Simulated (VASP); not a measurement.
# CaC2 (I4/mmm) in VASP: further runs

The runs below take CaC2 through single point, with PBEsol.

Everything below comes from runs of VASP 6.6.1. Logs are shortened: lines on timing, memory, paths and dates and some standing lists are left out, and cuts for length are marked.

## 1. The cell of the first run

It takes space group I4/mmm (No. 139, tetragonal). The conventional cell has a = 4.062 Å, b = 4.062 Å, c = 6.084 Å, α = 90.00°, β = 90.00°, γ = 90.00°. Ca (site symmetry 4/mmm) has 10 C at 2.45 to 2.93 Å within 3.2 Å. Within 1.6 Å of C (site symmetry 4mm) lie 1 C at 1.19 Å.

## 2. Single point, PBEsol (strain +0.050 along x and y, -0.050 along z)

The input, INCAR:

```
SYSTEM = CaC2
PREC     = Accurate       ! precision mode
ENCUT    = 520            ! plane-wave cutoff, eV
EDIFF    = 1E-7           ! SCF threshold, eV
ISMEAR   = 0              ! smearing method
SIGMA    = 0.05           ! smearing width, eV
LREAL    = .False.        ! projectors in reciprocal space
LASPH    = .True.         ! aspherical terms in the spheres
NELM     = 100            ! most SCF steps
ALGO     = Normal         ! electronic algorithm
ISIF     = 2              ! what is computed and relaxed
LWAVE    = .False.        ! write WAVECAR
LCHARG   = .True.         ! write CHGCAR
GGA      = PS             ! functional
LELF     = .True.         ! ELF
LVHAR    = .True.       
NBANDS   = 16             ! bands
```

The input, KPOINTS:

```
regular mesh
0
Gamma
  10 10 10
  0 0 0
```

The input, POSCAR:

```
CaC2
1.0
   -2.0310135294      2.0310135294      3.0420056804
    2.0310135294     -2.0310135294      3.0420056804
    2.0310135294      2.0310135294     -3.0420056804
Ca C
1 2
Direct
    0.0000000000      0.0000000000      0.0000000000
    0.5978927200      0.5978927200      0.0000000000
    0.4021072800      0.4021072800      0.0000000000
```

Potentials or basis: VASP PAW PBE potentials, release 64 (Ca_sv, C).

Command:

```bash
$ cat potpaw_PBE.64/Ca_sv/POTCAR potpaw_PBE.64/C/POTCAR > POTCAR
$ mpirun -np 1 vasp_std > vasp.out
```

OUTCAR:

```text
SYSTEM = CaC2
   PREC = Accurate
   ENCUT = 520
   EDIFF = 1E-7
   ISMEAR = 0
   LREAL = .False.
   LASPH = .True.
   NELM = 100
   ISIF = 2
   GGA = PS

 ion  position               nearest neighbor table
   1  0.000  0.000  0.000-   2 2.45   3 2.45
   2  0.598  0.598  0.000-   3 1.19   1 2.45
   3  0.402  0.402  0.000-   2 1.19   1 2.45

  LATTYP: Found a body centered tetragonal cell.
 ALAT       =     4.0620270588
 C/A-ratio  =     1.4977771622

  Lattice vectors:

 A1 = (  -2.0310135294,   2.0310135294,   3.0420056804)
 A2 = (   2.0310135294,  -2.0310135294,   3.0420056804)
 A3 = (   2.0310135294,   2.0310135294,  -3.0420056804)

Analysis of symmetry for initial positions (statically):
=====================================================================
 Subroutine PRICEL returns:
 Original cell was already a primitive cell.

 Routine SETGRP: Setting up the symmetry group for a
 body centered tetragonal supercell.

 Subroutine GETGRP returns: Found 16 space group operations
 (whereof 16 operations were pure point group operations)
 out of a pool of 16 trial point group operations.

The static configuration has the point symmetry D_4h.

Analysis of symmetry for dynamics (positions and initial velocities):
=====================================================================
 Subroutine PRICEL returns:
 Original cell was already a primitive cell.

 Routine SETGRP: Setting up the symmetry group for a
 body centered tetragonal supercell.

 Subroutine GETGRP returns: Found 16 space group operations
 (whereof 16 operations were pure point group operations)
 out of a pool of 16 trial point group operations.

The dynamic configuration has the point symmetry D_4h.

 Subroutine INISYM returns: Found 16 space group operations
 (whereof 16 operations are pure point group operations),
 and found     1 'primitive' translations

----------------------------------------------------------------------------------------

                                     Primitive cell

  volume of cell :      50.1933

  direct lattice vectors                    reciprocal lattice vectors
    -2.031013529  2.031013529  3.042005680     0.000000000  0.246182506  0.164365242
     2.031013529 -2.031013529  3.042005680     0.246182506  0.000000000  0.164365242
     2.031013529  2.031013529 -3.042005680     0.246182506  0.246182506  0.000000000

  length of vectors
     4.183757937  4.183757937  4.183757937     0.296009728  0.296009728  0.348154639

  position of ions in fractional coordinates (direct lattice)
     0.000000000  0.000000000  0.000000000
     0.597892720  0.597892720  0.000000000
     0.402107280  0.402107280  0.000000000

  ion indices of the primitive-cell ions
   primitive index   ion index
                 1           1
                 2           2
                 3           3

----------------------------------------------------------------------------------------

 KPOINTS: regular mesh

Automatic generation of k-mesh.
 Grid dimensions read from file:
 generate k-points for:   10   10   10

 Generating k-lattice:

  Cartesian coordinates                     Fractional coordinates (reciprocal lattice)
     0.000000000  0.024618251  0.016436524     0.100000000  0.000000000  0.000000000
     0.024618251  0.000000000  0.016436524     0.000000000  0.100000000  0.000000000
     0.024618251  0.024618251  0.000000000     0.000000000  0.000000000  0.100000000

  Length of vectors
     0.029600973  0.029600973  0.034815464

  Shift w.r.t. Gamma in fractional coordinates (k-lattice)
     0.000000000  0.000000000  0.000000000

 Subroutine IBZKPT returns following result:
 ===========================================

 Found    102 irreducible k-points:

 Following reciprocal coordinates:
            Coordinates               Weight
  0.000000  0.000000  0.000000      1.000000
  0.100000  0.000000 -0.000000      8.000000
  0.200000  0.000000 -0.000000      8.000000
  0.300000  0.000000 -0.000000      8.000000
  0.400000  0.000000 -0.000000      8.000000
  0.500000 -0.000000  0.000000      4.000000
[... 16 lines left out ...]
  0.300000  0.300000 -0.000000      8.000000
  0.400000  0.300000 -0.000000     16.000000
 [... further k-points ...]
   k-points           NKPTS =    102   k-points in BZ     NKDIM =    102   number of bands    NBANDS=     16
   number of dos      NEDOS =    301   number of ions     NIONS =      3
   total plane-waves  NPLWV =  32768
   dimension x,y,z NGX =    32 NGY =   32 NGZ =   32
   dimension x,y,z NGXF=    64 NGYF=   64 NGZF=   64
   ions per type =               1   2
   NGX,Y,Z   is equivalent  to a cutoff of  12.72, 12.72, 12.72 a.u.
   NGXF,Y,Z  is equivalent  to a cutoff of  25.43, 25.43, 25.43 a.u.
 SYSTEM =  CaC2
   PREC   = accura    normal or accurate (medium, high low for compatibility)
   ISTART =      0    job   : 0-new  1-cont  2-samecut
   ICHARG =      2    charge: 1-file 2-atom 10-const
   ISPIN  =      1    spin polarized calculation?
   LNONCOLLINEAR =      F non collinear calculations
   LSORBIT =      F    spin-orbit coupling
   LASPH  =      T    aspherical Exc in radial PAW
   ENCUT  =  520.0 eV  38.22 Ry    6.18 a.u.   7.78  7.78  7.78*2*pi/ulx,y,z
   NELM   =    100;   NELMIN=  2; NELMDL= -5     # of ELM steps
   EDIFF  = 0.1E-06   stopping-criterion for ELM
   LREAL  =      F    real-space projection
   EDIFFG = 0.1E-05   stopping-criterion for IOM
   NSW    =      0    number of steps for IOM
   IBRION =     -1    ionic relax: 0-MD 1-quasi-New 2-CG
   NFREE  =      0    steps in history (QN), initial steepest desc. (CG)
   ISIF   =      2    stress and relaxation
   ISYM   =      2    0-nonsym 1-usesym 2-fastsym
   POTIM  = 0.5000    time-step for ionic-motion
   TEBEG  =    0.0;   TEEND  =   0.0 temperature during run
   PSTRESS=    0.0 pullay stress
   NELECT =      18.0000    total number of electrons
   NUPDOWN=      -1.0000    fix difference up-down
   EMIN   =  10.00;   EMAX   =-10.00  energy-range for DOS
   EFERMI =   0.00;   METHOD = LEGACY
   ISMEAR =     0;   SIGMA  =   0.05  broadening in eV -4-tet -1-fermi 0-gaus
   EFERMI_NEDOS =   21; number of points for ismear=-14 and -15
   IALGO  =     38    algorithm
   IMIX   =      4    mixing-type and parameters
     AMIX     =   0.40;   BMIX     =  1.00
     AMIX_MAG =   1.60;   BMIX_MAG =  1.00
  volume/ion in A,a.u.               =      16.73       112.91
  Fermi-wavevector in a.u.,A,eV,Ry     =   1.163100  2.197941 18.405989  1.352802
  Thomas-Fermi vector in A             =   2.299654
   LORBIT       =      0    0 simple, 1 ext, 2 COOP (PROOUT), +10 PAW based schemes
   GGA     = PS    functional components
   LHFCALC =     F    Hartree Fock is set to
   AEXX    =    0.0000 exact exchange contribution
   IVDW    =     0    specifies the selected vdW correction
   LEPSILON=     F    determine dielectric tensor
   LRPA    =     F    only Hartree local field effects (RPA)
 non-spin polarized calculation
 Gauss-broadening in eV      SIGMA  =   0.05
  energy-cutoff  :      520.00
  volume of cell :       50.19
 maximum number of plane-waves:      1368
   NGX = 15   NGY = 15   NGZ = 15

 number of electron      18.0000002 magnetization

 Free energy of the ion-electron system (eV)
  ---------------------------------------------------
  ext. energy  EPLUGINS =         0.00000000
  ---------------------------------------------------
  free energy    TOTEN  =       -20.81856397 eV

  energy without entropy =      -20.81856397  energy(sigma->0) =      -20.81856397

 E-fermi :   1.0650     XC(G=0):  -9.3109

 val. band max:        0.8280494129   @ k =  -0.3000  -0.3000   0.3000
 cond. band min:       2.6361212974   @ k =   0.5000   0.5000   0.0000
 fundamental gap:      1.8080718844
 Fermi energy:         1.0650386105

 k-point     1 :       0.0000    0.0000    0.0000
  band No.  band energies     occupation
      1     -37.7250      2.00000
      2     -18.8413      2.00000
      3     -18.8413      2.00000
      4     -18.6827      2.00000
      5     -11.8500      2.00000
      6      -1.5743      2.00000
[... 8 lines left out ...]
     15      10.6659      0.00000
     16      10.6659      0.00000

 k-point     2 :       0.1000    0.0000   -0.0000
  band No.  band energies     occupation
      1     -37.7243      2.00000
      2     -18.8505      2.00000
      3     -18.8419      2.00000
      4     -18.6874      2.00000
      5     -11.8182      2.00000
      6      -1.8115      2.00000
[... 8 lines left out ...]
     15      10.4231      0.00000
     16      10.5170      0.00000

 k-point     3 :       0.2000    0.0000   -0.0000
  band No.  band energies     occupation
      1     -37.7223      2.00000
      2     -18.8756      2.00000
      3     -18.8437      2.00000
      4     -18.6983      2.00000
      5     -11.7343      2.00000
      6      -2.2279      2.00000
[... 8 lines left out ...]
     15       9.7831      0.00000
     16      10.0597      0.00000

 k-point     4 :       0.3000    0.0000   -0.0000
  band No.  band energies     occupation
      1     -37.7199      2.00000
      2     -18.9082      2.00000
      3     -18.8458      2.00000
      4     -18.7096      2.00000
      5     -11.6293      2.00000
      6      -2.6152      2.00000
[... 8 lines left out ...]
     15       8.9647      0.00000
     16       9.3113      0.00000
[... 324 lines left out ...]
 k-point    22 :      -0.2000    0.2000    0.0000
  band No.  band energies     occupation
      1     -37.7212      2.00000
      2     -18.8812      2.00000
      3     -18.8562      2.00000
      4     -18.6966      2.00000
      5     -11.7114      2.00000
      6      -1.7991      2.00000
[... 8 lines left out ...]
     15       9.5170      0.00000
     16      10.6945      0.00000

 k-point    23 :       0.3000    0.3000   -0.0000
  band No.  band energies     occupation
      1     -37.7158      2.00000
      2     -18.9017      2.00000
      3     -18.8976      2.00000
      4     -18.7296      2.00000
      5     -11.5410      2.00000
      6      -2.6900      2.00000
[... 8 lines left out ...]
     15       8.7333      0.00000
     16       9.0491      0.00000

 k-point    24 :       0.4000    0.3000   -0.0000
  band No.  band energies     occupation
      1     -37.7150      2.00000
      2     -18.9179      2.00000
      3     -18.8903      2.00000
      4     -18.7299      2.00000
      5     -11.5423      2.00000
      6      -2.4654      2.00000
[... 8 lines left out ...]
     15       8.7143      0.00000
     16       9.4125      0.00000

 [... further k-points ...]

------------------------ aborting loop because EDIFF is reached ----------------------------------------

  FORCE on cell =-STRESS in cart. coord.  units (eV):
  Direction    XX          YY          ZZ          XY          YZ          ZX
  --------------------------------------------------------------------------------------
  -------------------------------------------------------------------------------------
  Total       -1.7438982     -1.7438982      9.7648563      0.0000000      0.0000000      0.0000000
  in kB      -55.6654942    -55.6654942    311.6956870      0.0000000      0.0000000      0.0000000
  external PRESSURE =      66.7882328 kB  Pullay stress =       0.0000000 kB

 VOLUME and BASIS-vectors are now :
 -----------------------------------------------------------------------------
  energy-cutoff  :      520.00
  volume of cell :       50.19
      direct lattice vectors                 reciprocal lattice vectors
    -2.031013529  2.031013529  3.042005680     0.000000000  0.246182506  0.164365242
     2.031013529 -2.031013529  3.042005680     0.246182506  0.000000000  0.164365242
     2.031013529  2.031013529 -3.042005680     0.246182506  0.246182506  0.000000000

 POSITION                                       TOTAL-FORCE (eV/Angst)
 -----------------------------------------------------------------------------------
      0.00000      0.00000      0.00000        -0.000000     -0.000000      0.000000
      0.00000      0.00000      3.63759         0.000000      0.000000      6.393280
      0.00000      0.00000      2.44643        -0.000000     -0.000000     -6.393280
 -----------------------------------------------------------------------------------
    total drift:                                0.000000      0.000000     -0.000000

  FREE ENERGIE OF THE ION-ELECTRON SYSTEM (eV)
  ---------------------------------------------------
  free  energy   TOTEN  =       -20.8185639740 eV

  energy  without entropy=      -20.8185639740  energy(sigma->0) =      -20.81856397
```

Run time: 38 s. Hardware: 1 thread of AMD EPYC 9R45 (Zen 5), shared host; peak memory 0.2 GiB.

What came out:

* Free energy: -20.8186 eV
* Pressure: 6.7 GPa
* Largest force: 6.393 eV/Å
* Band gap on the k mesh: 1.81 eV (least direct gap 2.81 eV)

Forces on the atoms (eV/Å):
```
Ca   0.000  0.000  0.000
C    0.000  0.000  6.393
C    0.000  0.000 -6.393
```

Stress tensor (GPa, compression positive):
```
-5.57  0.00  0.00
 0.00 -5.57  0.00
 0.00  0.00 31.17
```

Caveat: the cell differs from its parent crystal (strain +0.050 along x and y, -0.050 along z); the stress differs along the axes, from -6 to 31 GPa; the PAW data sets were made with another functional, which shifts forces and pressure a little. A k mesh can miss the band edges.

## 3. Single point, PBEsol (strain +0.025 along x and y, +0.000 along z)

The input, INCAR:

```
PREC     = Accurate       # precision mode
ENCUT    = 520            # plane-wave cutoff, eV
EDIFF    = 1E-6           # SCF threshold, eV
ISMEAR   = 0              # smearing method
SIGMA    = 0.05           # smearing width, eV
LREAL    = False          # projectors in reciprocal space
LASPH    = True           # aspherical terms in the spheres
NELM     = 60             # most SCF steps
ALGO     = Normal         # electronic algorithm
ISIF     = 2              # what is computed and relaxed
LWAVE    = False          # write WAVECAR
LCHARG   = True           # write CHGCAR
GGA      = PS             # functional
LELF     = True           # ELF
LVHAR    = True         
NBANDS   = 16             # bands
```

The input, KPOINTS:

```
Automatic mesh
0
Gamma
  10 10 10
```

The input, POSCAR:

```
CaC2
1.0
   -1.9826560644      1.9826560644      3.2021112425
    1.9826560644     -1.9826560644      3.2021112425
    1.9826560644      1.9826560644     -3.2021112425
Ca C
1 2
Direct
    0.0000000000      0.0000000000      0.0000000000
    0.5978927200      0.5978927200      0.0000000000
    0.4021072800      0.4021072800      0.0000000000
```

Potentials or basis: VASP PAW PBE potentials, release 64 (Ca_sv, C).

Command:

```bash
$ cat potpaw_PBE.64/Ca_sv/POTCAR potpaw_PBE.64/C/POTCAR > POTCAR
$ mpirun -np 1 vasp_std > vasp.out
```

It took 33 s on 1 thread of AMD EPYC 9R45 (Zen 5), shared host; peak memory 0.2 GiB.

It converged, with:

* Free energy: -21.1282 eV
* Pressure: -2.8 GPa
* Largest force: 0.804 eV/Å
* Band gap on the k mesh: 1.44 eV (least direct gap 2.44 eV)

Forces in eV/Å, atoms in the order of the input:
```
Ca   0.000  0.000  0.000
C    0.000  0.000  0.804
C    0.000  0.000 -0.804
```

Stress tensor (GPa, compression positive):
```
-4.12  0.00  0.00
 0.00 -4.12  0.00
 0.00  0.00 -0.30
```

Levels at points of the mesh, in eV from the valence-band top:
| k point | band 7 | band 8 | band 9 | band 10 | band 11 | band 12 |
| --- | --- | --- | --- | --- | --- | --- |
| (0.00, 0.00, 0.00) | -2.15 | -0.89 | -0.89 | 3.26 | 3.26 | 4.45 |
| (0.50, 0.00, 0.00) | -2.17 | -1.66 | -0.72 | 4.90 | 5.94 | 5.99 |
| (0.50, 0.50, 0.00) | -2.58 | -1.45 | -0.99 | 1.44 | 6.02 | 6.31 |
| (0.50, 0.50, 0.50) | -1.52 | -1.52 | -0.01 | 3.29 | 5.60 | 6.23 |

Caveat: the cell differs from its parent crystal (strain +0.025 along x and y, +0.000 along z); the PAW data sets were made with another functional, which shifts forces and pressure a little. A k mesh can miss the band edges.

## 4. Single point, PBEsol (strain +0.050 along x and y, -0.025 along z)

The input, INCAR:

```
SYSTEM = CaC2
  PREC = Accurate
  ENCUT = 520
  EDIFF = 1E-6
  ISMEAR = 0
  SIGMA = 0.05
  LREAL = .FALSE.
  LASPH = .TRUE.
  NELM = 60
  ALGO = Normal
  ISIF = 2
  LWAVE = .FALSE.
  LCHARG = .TRUE.
  GGA = PS
  LELF = .TRUE.
  LVHAR = .TRUE.
  NBANDS = 16
```

The input, KPOINTS:

```
regular mesh
0
G
  10 10 10
  0 0 0
```

The input, POSCAR:

```
CaC2
1.0
   -2.0310135294      2.0310135294      3.1220584614
    2.0310135294     -2.0310135294      3.1220584614
    2.0310135294      2.0310135294     -3.1220584614
Ca C
1 2
Direct
    0.0000000000      0.0000000000      0.0000000000
    0.5978927200      0.5978927200      0.0000000000
    0.4021072800      0.4021072800      0.0000000000
```

Command:

```bash
$ cat potpaw_PBE.64/Ca_sv/POTCAR potpaw_PBE.64/C/POTCAR > POTCAR
$ mpirun -np 1 vasp_std > vasp.out
```

It took 34 s on 1 thread of AMD EPYC 9R45 (Zen 5), shared host; peak memory 0.2 GiB.

The run converged. Its results:

| Quantity | Value |
| --- | --- |
| Free energy | -21.0004 eV |
| Pressure | 0.7 GPa |
| Largest force | 3.393 eV/Å |
| Band gap on the k mesh | 1.75 eV (least direct gap 2.70 eV) |

Forces on the atoms (eV/Å):
```
Ca   0.000  0.000  0.000
C    0.000  0.000  3.393
C    0.000  0.000 -3.393
```

Stress tensor (GPa, compression positive):
```
-5.70  0.00  0.00
 0.00 -5.70  0.00
 0.00  0.00 13.42
```

Levels at points of the mesh, in eV from the valence-band top:
```
           k point  band 5  band 6  band 7  band 8  band 9  band 10  band 11  band 12  band 13  band 14
(0.00, 0.00, 0.00)  -12.56   -2.37   -1.87   -0.84   -0.84     3.43     3.43     4.76     4.83     5.82
(0.50, 0.00, 0.00)  -12.23   -3.84   -1.96   -1.55   -0.52     5.17     6.03     6.22     6.25     6.42
(0.50, 0.50, 0.00)  -12.30   -2.63   -2.47   -1.30   -0.95     1.75     6.28     6.63     7.04     7.28
(0.50, 0.50, 0.50)  -12.31   -3.89   -1.49   -1.49   -0.05     3.45     5.63     6.35     6.93     6.93
```

Caveat: the cell differs from its parent crystal (strain +0.050 along x and y, -0.025 along z); the stress differs along the axes, from -6 to 13 GPa; the PAW data sets were made with another functional, which shifts forces and pressure a little. A k mesh can miss the band edges.

(Part 1 of 2 ends here.)
